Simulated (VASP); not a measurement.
# Cu3Pd (Pm-3m) in VASP: a series of runs

One crystal, Cu3Pd, is run at these levels: PBEsol; tasks: single point.

Program: VASP 6.6.1. These are calculated values, not measurements. Logs are shortened: lines on timing, memory, paths and dates and some standing lists are left out, and cuts for length are marked.

### 1 The structure

The structure is cubic, space group Pm-3m (No. 221). Conventional cell: a = 3.541 Å, b = 3.541 Å, c = 3.541 Å, α = 90.00°, β = 90.00°, γ = 90.00°. Cu (site symmetry 4/mmm) is surrounded by 8 Cu at 2.50 Å and 4 Pd at 2.50 Å. Around Pd (site symmetry m-3m) lie 12 Cu at 2.50 Å.

### 2 Single point, PBEsol

INCAR reads:

```
PREC = Accurate
ENCUT = 520
EDIFF = 1E-7
ISMEAR = 0
SIGMA = 0.1
LREAL = False
LASPH = True
NELM = 80
ALGO = Normal
ISIF = 2
LWAVE = False
LCHARG = False
GGA = PS
NBANDS = 30
```

KPOINTS reads:

```
Automatic mesh
0
Gamma
  12 12 12
```

POSCAR reads:

```
Cu3Pd
1.0
    3.5407041286      0.0000000000      0.0000000000
    0.0000000000      3.5407041286      0.0000000000
    0.0000000000      0.0000000000      3.5407041286
Cu Pd
3 1
Direct
    0.0000000000      0.5000000000      0.5000000000
    0.5000000000      0.0000000000      0.5000000000
    0.5000000000      0.5000000000      0.0000000000
    0.0000000000      0.0000000000      0.0000000000
```

Potentials or basis: VASP PAW PBE potentials, release 64 (Cu, Pd).

Started as:

```
> cat potpaw_PBE.64/Cu/POTCAR potpaw_PBE.64/Pd/POTCAR > POTCAR
> mpirun -np 1 vasp_std > vasp.out
```

OUTCAR:

```text
PREC = Accurate
   ENCUT = 520
   EDIFF = 1E-7
   ISMEAR = 0
   LREAL = False
   LASPH = True
   NELM = 80
   ISIF = 2
   GGA = PS

 ion  position               nearest neighbor table
   1  0.000  0.500  0.500-   2 2.50   3 2.50   4 2.50   3 2.50   4 2.50   2 2.50   4 2.50   4 2.50
                             2 2.50   3 2.50   3 2.50   2 2.50
   2  0.500  0.000  0.500-   1 2.50   3 2.50   4 2.50   3 2.50   4 2.50   1 2.50   3 2.50   3 2.50
                             1 2.50   4 2.50   4 2.50   1 2.50
   3  0.500  0.500  0.000-   1 2.50   2 2.50   4 2.50   1 2.50   2 2.50   2 2.50   4 2.50   2 2.50
                             1 2.50   4 2.50   1 2.50   4 2.50
   4  0.000  0.000  0.000-   1 2.50   2 2.50   3 2.50   1 2.50   2 2.50   1 2.50   3 2.50   1 2.50
                             2 2.50   3 2.50   2 2.50   3 2.50

  LATTYP: Found a simple cubic cell.
 ALAT       =     3.5407041286

  Lattice vectors:

 A1 = (   3.5407041286,   0.0000000000,   0.0000000000)
 A2 = (   0.0000000000,   3.5407041286,   0.0000000000)
 A3 = (   0.0000000000,   0.0000000000,   3.5407041286)

Analysis of symmetry for initial positions (statically):
=====================================================================
 Subroutine PRICEL returns:
 Original cell was already a primitive cell.

 Routine SETGRP: Setting up the symmetry group for a
 simple cubic supercell.

 Subroutine GETGRP returns: Found 48 space group operations
 (whereof 48 operations were pure point group operations)
 out of a pool of 48 trial point group operations.

The static configuration has the point symmetry O_h .

Analysis of symmetry for dynamics (positions and initial velocities):
=====================================================================
 Subroutine PRICEL returns:
 Original cell was already a primitive cell.

 Routine SETGRP: Setting up the symmetry group for a
 simple cubic supercell.

 Subroutine GETGRP returns: Found 48 space group operations
 (whereof 48 operations were pure point group operations)
 out of a pool of 48 trial point group operations.

The dynamic configuration has the point symmetry O_h .

 Subroutine INISYM returns: Found 48 space group operations
 (whereof 48 operations are pure point group operations),
 and found     1 'primitive' translations

----------------------------------------------------------------------------------------

                                     Primitive cell

  volume of cell :      44.3883

  direct lattice vectors                    reciprocal lattice vectors
     3.540704129  0.000000000  0.000000000     0.282429699  0.000000000  0.000000000
     0.000000000  3.540704129  0.000000000     0.000000000  0.282429699  0.000000000
     0.000000000  0.000000000  3.540704129     0.000000000  0.000000000  0.282429699

  length of vectors
     3.540704129  3.540704129  3.540704129     0.282429699  0.282429699  0.282429699

  position of ions in fractional coordinates (direct lattice)
     0.000000000  0.500000000  0.500000000
     0.500000000  0.000000000  0.500000000
     0.500000000  0.500000000  0.000000000
     0.000000000  0.000000000  0.000000000

  ion indices of the primitive-cell ions
   primitive index   ion index
                 1           1
                 2           2
                 3           3
                 4           4

----------------------------------------------------------------------------------------

 KPOINTS: Automatic mesh

Automatic generation of k-mesh.
 Grid dimensions read from file:
 generate k-points for:   12   12   12

 Generating k-lattice:

  Cartesian coordinates                     Fractional coordinates (reciprocal lattice)
     0.023535808  0.000000000  0.000000000     0.083333333  0.000000000  0.000000000
     0.000000000  0.023535808  0.000000000     0.000000000  0.083333333  0.000000000
     0.000000000  0.000000000  0.023535808     0.000000000  0.000000000  0.083333333

  Length of vectors
     0.023535808  0.023535808  0.023535808

  Shift w.r.t. Gamma in fractional coordinates (k-lattice)
     0.000000000  0.000000000  0.000000000

 Subroutine IBZKPT returns following result:
 ===========================================

 Found     84 irreducible k-points:

 Following reciprocal coordinates:
            Coordinates               Weight
  0.000000  0.000000  0.000000      1.000000
  0.083333  0.000000  0.000000      6.000000
  0.166667  0.000000  0.000000      6.000000
  0.250000  0.000000  0.000000      6.000000
  0.333333  0.000000  0.000000      6.000000
  0.416667  0.000000  0.000000      6.000000
[... 16 lines left out ...]
  0.333333  0.333333  0.000000     12.000000
  0.416667  0.333333  0.000000     24.000000
 [... further k-points ...]
   k-points           NKPTS =     84   k-points in BZ     NKDIM =     84   number of bands    NBANDS=     30
   number of dos      NEDOS =    301   number of ions     NIONS =      4
   total plane-waves  NPLWV =  21952
   dimension x,y,z NGX =    28 NGY =   28 NGZ =   28
   dimension x,y,z NGXF=    56 NGYF=   56 NGZF=   56
   ions per type =               3   1
   NGX,Y,Z   is equivalent  to a cutoff of  13.15, 13.15, 13.15 a.u.
   NGXF,Y,Z  is equivalent  to a cutoff of  26.29, 26.29, 26.29 a.u.
 SYSTEM =  unknown system
   PREC   = accura    normal or accurate (medium, high low for compatibility)
   ISTART =      0    job   : 0-new  1-cont  2-samecut
   ICHARG =      2    charge: 1-file 2-atom 10-const
   ISPIN  =      1    spin polarized calculation?
   LNONCOLLINEAR =      F non collinear calculations
   LSORBIT =      F    spin-orbit coupling
   LASPH  =      T    aspherical Exc in radial PAW
   ENCUT  =  520.0 eV  38.22 Ry    6.18 a.u.   6.58  6.58  6.58*2*pi/ulx,y,z
   NELM   =     80;   NELMIN=  2; NELMDL= -5     # of ELM steps
   EDIFF  = 0.1E-06   stopping-criterion for ELM
   LREAL  =      F    real-space projection
   EDIFFG = 0.1E-05   stopping-criterion for IOM
   NSW    =      0    number of steps for IOM
   IBRION =     -1    ionic relax: 0-MD 1-quasi-New 2-CG
   NFREE  =      0    steps in history (QN), initial steepest desc. (CG)
   ISIF   =      2    stress and relaxation
   ISYM   =      2    0-nonsym 1-usesym 2-fastsym
   POTIM  = 0.5000    time-step for ionic-motion
   TEBEG  =    0.0;   TEEND  =   0.0 temperature during run
   PSTRESS=    0.0 pullay stress
   NELECT =      43.0000    total number of electrons
   NUPDOWN=      -1.0000    fix difference up-down
   EMIN   =  10.00;   EMAX   =-10.00  energy-range for DOS
   EFERMI =   0.00;   METHOD = LEGACY
   ISMEAR =     0;   SIGMA  =   0.10  broadening in eV -4-tet -1-fermi 0-gaus
   EFERMI_NEDOS =   21; number of points for ismear=-14 and -15
   IALGO  =     38    algorithm
   IMIX   =      4    mixing-type and parameters
     AMIX     =   0.40;   BMIX     =  1.00
     AMIX_MAG =   1.60;   BMIX_MAG =  1.00
  volume/ion in A,a.u.               =      11.10        74.89
  Fermi-wavevector in a.u.,A,eV,Ry     =   1.619850  3.061072 35.700498  2.623913
  Thomas-Fermi vector in A             =   2.713884
   LORBIT       =      0    0 simple, 1 ext, 2 COOP (PROOUT), +10 PAW based schemes
   GGA     = PS    functional components
   LHFCALC =     F    Hartree Fock is set to
   AEXX    =    0.0000 exact exchange contribution
   IVDW    =     0    specifies the selected vdW correction
   LEPSILON=     F    determine dielectric tensor
   LRPA    =     F    only Hartree local field effects (RPA)
 non-spin polarized calculation
 Gauss-broadening in eV      SIGMA  =   0.10
  energy-cutoff  :      520.00
  volume of cell :       44.39
 maximum number of plane-waves:      1222
 NGX is ok and might be reduce to    28
   NGX = 13   NGY = 13   NGZ = 13

 number of electron      42.9999969 magnetization

 Free energy of the ion-electron system (eV)
  ---------------------------------------------------
  ext. energy  EPLUGINS =         0.00000000
  ---------------------------------------------------
  free energy    TOTEN  =       -19.00400753 eV

  energy without entropy =      -18.99851074  energy(sigma->0) =      -19.00125913

 E-fermi :   9.6902     XC(G=0): -13.7779

 val. band max:        9.6856610317   @ k =   0.4167   0.3333   0.0000
 cond. band min:       9.7023145488   @ k =   0.4167   0.3333   0.0833
 fundamental gap:      0.0166535170
 Fermi energy:         9.6902489550

 k-point     1 :       0.0000    0.0000    0.0000
  band No.  band energies     occupation
      1       0.0756      2.00000
      2       3.6236      2.00000
      3       3.6236      2.00000
      4       4.5029      2.00000
      5       4.5029      2.00000
      6       4.5029      2.00000
[... 22 lines left out ...]
     29      22.4908      0.00000
     30      22.4908      0.00000

 k-point     2 :       0.0833    0.0000    0.0000
  band No.  band energies     occupation
      1       0.1686      2.00000
      2       3.6681      2.00000
      3       3.6701      2.00000
      4       4.5320      2.00000
      5       4.5376      2.00000
      6       4.5376      2.00000
[... 22 lines left out ...]
     29      22.4367      0.00000
     30      22.4367      0.00000

 k-point     3 :       0.1667    0.0000    0.0000
  band No.  band energies     occupation
      1       0.4442      2.00000
      2       3.7817      2.00000
      3       3.8029      2.00000
      4       4.6169      2.00000
      5       4.6414      2.00000
      6       4.6414      2.00000
[... 22 lines left out ...]
     29      22.0294      0.00000
     30      22.0294      0.00000

 k-point     4 :       0.2500    0.0000    0.0000
  band No.  band energies     occupation
      1       0.8910      2.00000
      2       3.8924      2.00000
      3       4.0011      2.00000
      4       4.7505      2.00000
      5       4.8130      2.00000
      6       4.8130      2.00000
[... 22 lines left out ...]
     29      21.4890      0.00000
     30      22.6630      0.00000

 k-point     5 :       0.3333    0.0000    0.0000
  band No.  band energies     occupation
      1       1.4865      2.00000
      2       3.8573      2.00000
      3       4.2249      2.00000
      4       4.9181      2.00000
      5       5.0476      2.00000
      6       5.0476      2.00000
[... 22 lines left out ...]
     29      21.1480      0.00000
     30      22.1367      0.00000
[... 526 lines left out ...]
     29      23.7629      0.00000
     30      23.8575      0.00000

 k-point    22 :       0.5000    0.2500    0.0000
  band No.  band energies     occupation
      1       3.3641      2.00000
      2       3.5870      2.00000
      3       4.9336      2.00000
      4       5.2000      2.00000
      5       5.3236      2.00000
      6       5.5060      2.00000
[... 22 lines left out ...]
     29      24.0302      0.00000
     30      24.2193      0.00000

 k-point    23 :       0.3333    0.3333    0.0000
  band No.  band energies     occupation
      1       2.6779      2.00000
      2       4.4331      2.00000
      3       4.7932      2.00000
      4       5.1873      2.00000
      5       5.1988      2.00000
      6       5.4256      2.00000
[... 22 lines left out ...]
     29      21.9415      0.00000
     30      23.4983      0.00000

 k-point    24 :       0.4167    0.3333    0.0000
  band No.  band energies     occupation
      1       3.2183      2.00000
      2       4.3094      2.00000
      3       4.9646      2.00000
      4       5.2351      2.00000
      5       5.3222      2.00000
      6       5.5217      2.00000
[... 22 lines left out ...]
     29      22.5954      0.00000
     30      23.5125      0.00000

 [... further k-points ...]
[... 5 lines left out ...]
  --------------------------------------------------------------------------------------
  -------------------------------------------------------------------------------------
  Total        6.0548645      6.0548645      6.0548645      0.0000000      0.0000000      0.0000000
  in kB      218.5476286    218.5476286    218.5476286      0.0000000      0.0000000      0.0000000
  external PRESSURE =     218.5476286 kB  Pullay stress =       0.0000000 kB

 VOLUME and BASIS-vectors are now :
 -----------------------------------------------------------------------------
  energy-cutoff  :      520.00
  volume of cell :       44.39
      direct lattice vectors                 reciprocal lattice vectors
     3.540704129  0.000000000  0.000000000     0.282429699  0.000000000  0.000000000
     0.000000000  3.540704129  0.000000000     0.000000000  0.282429699  0.000000000
     0.000000000  0.000000000  3.540704129     0.000000000  0.000000000  0.282429699

 POSITION                                       TOTAL-FORCE (eV/Angst)
 -----------------------------------------------------------------------------------
      0.00000      1.77035      1.77035         0.000000      0.000000      0.000000
      1.77035      0.00000      1.77035         0.000000      0.000000      0.000000
      1.77035      1.77035      0.00000         0.000000      0.000000      0.000000
      0.00000      0.00000      0.00000         0.000000      0.000000      0.000000
 -----------------------------------------------------------------------------------
    total drift:                                0.000000      0.000000      0.000000

  FREE ENERGIE OF THE ION-ELECTRON SYSTEM (eV)
  ---------------------------------------------------
  free  energy   TOTEN  =       -19.0040075284 eV

  energy  without entropy=      -18.9985107412  energy(sigma->0) =      -19.00125913
```

Wall time 99 s (1 thread of Intel Xeon Platinum 8375C at 2.90GHz (Ice Lake), shared host); peak memory 0.23 GiB.

Results:

```
Free energy            : -19.0040 eV
Pressure               : 21.9 GPa
Band gap on the k mesh : none (metal or under the smearing width)
```

Caveat: so large a pressure means that the cell lies far from this level's equilibrium, or that cutoff or potentials fall short; the potentials were made for another functional, which shifts forces and pressure.

(Part 1 of 2 ends here.)
